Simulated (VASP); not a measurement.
Cu3O2:

```
Cu O
1.0
    -2.02298    2.02298    3.67362
     2.02298   -2.02298    3.67362
     2.02298    2.02298   -3.67362
Cu O
3 2
Direct
  0.00000 0.00000 0.00000
  0.75000 0.25000 0.50000
  0.25000 0.75000 0.50000
  0.50000 0.00000 0.50000
  0.00000 0.50000 0.50000
```

The cell comes from a database or a generator and needn't be the stable form of this composition.

| Property | Result |
| --- | --- |
| Program | VASP 6.6.1 |
| Task | relaxation of cell and atoms |
| Functional | r2SCAN |
| Potentials or basis | VASP PAW PBE potentials, release 64 (Cu, O) |
| Cutoff | 600 eV |
| k mesh | 7 × 7 × 7 |
| Occupations | gaussian, width 0.05 eV |
| Spin | no spin polarisation |

At the start: pressure -3.5 GPa; volume 12.03 Å³/atom.

Question: How do energy, volume and symmetry change on relaxing?

Answer: Over 11 steps the energy falls by 4.3 meV/atom and the volume is 11.65 Å³/atom (-3.1 %); space group I4/mmm (No. 139, to 0.05 Å).

Step by step:
```
step  energy change (eV)  largest force (eV/Å)  pressure (GPa)  volume (Å³)
   1              0.0000                0.0000           -3.53        60.14
   2             -0.0083                0.0000            2.33        57.86
   3             -0.0171                0.0000           -0.30        58.77
   4             -0.0210                0.0000            0.00        58.33
   5             -0.0206                0.0000            0.37        57.90
   6             -0.0214                0.0000            0.24        58.14
   7             -0.0214                0.0000            0.28        58.16
   8             -0.0213                0.0000            0.13        58.24
   9             -0.0214                0.0000            0.09        58.17
  10             -0.0214                0.0000           -0.11        58.27
  11             -0.0214                0.0000           -0.04        58.25
```

Final structure:
```
Cu O
1.0
    -1.99646    1.99646    3.65347
     1.99646   -1.99646    3.65347
     1.99646    1.99646   -3.65347
Cu O
3 2
Cartesian
  0.0000 0.0000 0.0000
  0.0000 1.9965 1.8267
  1.9965 0.0000 1.8267
  0.0000 1.9965 0.0000
  1.9965 0.0000 0.0000
```

Caveat: the PAW data sets were made with another functional, which shifts forces and pressure a little; an odd number of electrons without spin polarisation forces a metal; a magnetic or distorted state may lie lower; the run has no spin polarisation.

Cost: the r2SCAN cell relaxation behind this (5 atoms in its input) took 39 min of wall time on one MPI rank of AMD EPYC 9R45 (Zen 5). Launch command: `mpirun -np 1 vasp_std > vasp.out`. The host was shared with other jobs.
